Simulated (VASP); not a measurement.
From VASP inputs to the unnamed code: P2Pd (strained database structure)

INCAR

```
NELM = 120
ENCUT = 520
EDIFF = 1E-7
SIGMA = 0.02
PREC = Accurate
LWAVE = .FALSE.
ISMEAR = -1
NBANDS = 29
GGA = PE
LCHARG = .FALSE.
LREAL = .FALSE.
ISIF = 2
IBRION = -1
LASPH = .TRUE.
NSW = 0
```

KPOINTS

```
KPOINTS created by Atomic Simulation Environment
0
Gamma
6 6 6
0 0 0
```

KPOINTS_OPT

```
special points
10
Reciprocal
0.0000000000 0.0000000000 0.0000000000 1
-0.4999843487 0.4999843487 0.0000000000 1
-0.5000000000 -0.5000000000 0.5000000000 1
-0.6537501704 -0.3462498296 0.5000000000 1
-0.3462498296 0.3462498296 0.5000000000 1
0.0000000000 0.0000000000 0.5000000000 1
-0.5000000000 0.0000000000 0.5000000000 1
-0.5000000000 0.0000000000 0.0000000000 1
0.1744790000 -0.1770830000 0.0026040000 1
-0.0390620000 0.3671880000 0.4036460000 1
```

POSCAR

```
P  Pd
 1.0000000000000000
     3.6065089432000002   -3.0688262928999999   -0.0001146281000000
     3.6065089432000002    3.0688262928999999   -0.0001146281000000
    -3.2358456070999999    0.0000000000000000    4.8108305729999996
 P   Pd
   4   2
Cartesian
  0.2387457205635882  0.7478304401704109  1.6039531883215308
  5.3563493622864122  0.7478304401704109  0.8012328419784693
 -1.3791770829864118 -0.7478304401704109  4.0093684748215299
  3.7384265587364114 -0.7478304401704108  3.2066481284784691
  0.1853316680500001 -1.5344131464499997  2.4053579724499996
  1.8032544716000003  1.5344131464499997 -0.0000573140500000
```

VASP ran with the recommended PBE PAW datasets (40 valence electrons in the cell).

Question: Translate these files to an unnamed-code input.

Answer: 

```yaml
crystal:
  lattice:
    - [3.6065089432, -3.0688262929, -0.0001146281]
    - [3.6065089432, 3.0688262929, -0.0001146281]
    - [-3.2358456071, 0.0, 4.810830573]
  atoms:
    - { symbol: P, position: [0.0608293994, 0.3045155416, 0.3334133353] }
    - { symbol: P, position: [0.6954844584, 0.9391706006, 0.1665866647] }
    - { symbol: P, position: [0.3045155416, 0.0608293994, 0.8334133353] }
    - { symbol: P, position: [0.9391706006, 0.6954844584, 0.6665866647] }
    - { symbol: Pd, position: [0.5, 0.0, 0.5] }
    - { symbol: Pd, position: [0.0, 0.5, 0.0] }
kpoints:
  mp_grid: { grid: [6, 6, 6] }
  band_path:
    path:
      - [0.0, 0.0, 0.0]
      - [-0.4999843487, 0.4999843487, 0.0]
      - [-0.5, -0.5, 0.5]
      - [-0.6537501704, -0.3462498296, 0.5]
      - [-0.3462498296, 0.3462498296, 0.5]
      - [0.0, 0.0, 0.5]
      - [-0.5, 0.0, 0.5]
      - [-0.5, 0.0, 0.0]
      - [0.174479, -0.177083, 0.002604]
      - [-0.039062, 0.367188, 0.403646]
    npoints: 1
hamiltonian:
  xc: pbe
scf:
  occupations: { method: fermi_dirac, width: 0.02 }
  n_extra_bands: 5
output:
  forces: true
  stress: true
  eigenvalues: true
```

Other inputs would serve too.

```csv
,VASP,unnamed code
gap between bands v and c,0.17 eV,0.19 eV
least direct gap,0.67 eV,0.69 eV
pressure,-4.1 GPa,-3.9 GPa
largest force,0.07 eV/Å,0.11 eV/Å
```

Datasets and cutoffs are each program's own. VASP's cell holds 40 valence electrons and the unnamed code's 56. The unnamed code's stress includes a Pulay correction; VASP's doesn't.

The PBE single point behind this (6 atoms in its input) needed 2.9 min of wall time on one MPI rank of Intel Xeon Platinum 8488C. Launch command: `mpirun -np 1 vasp_std`. The host was shared with other jobs.
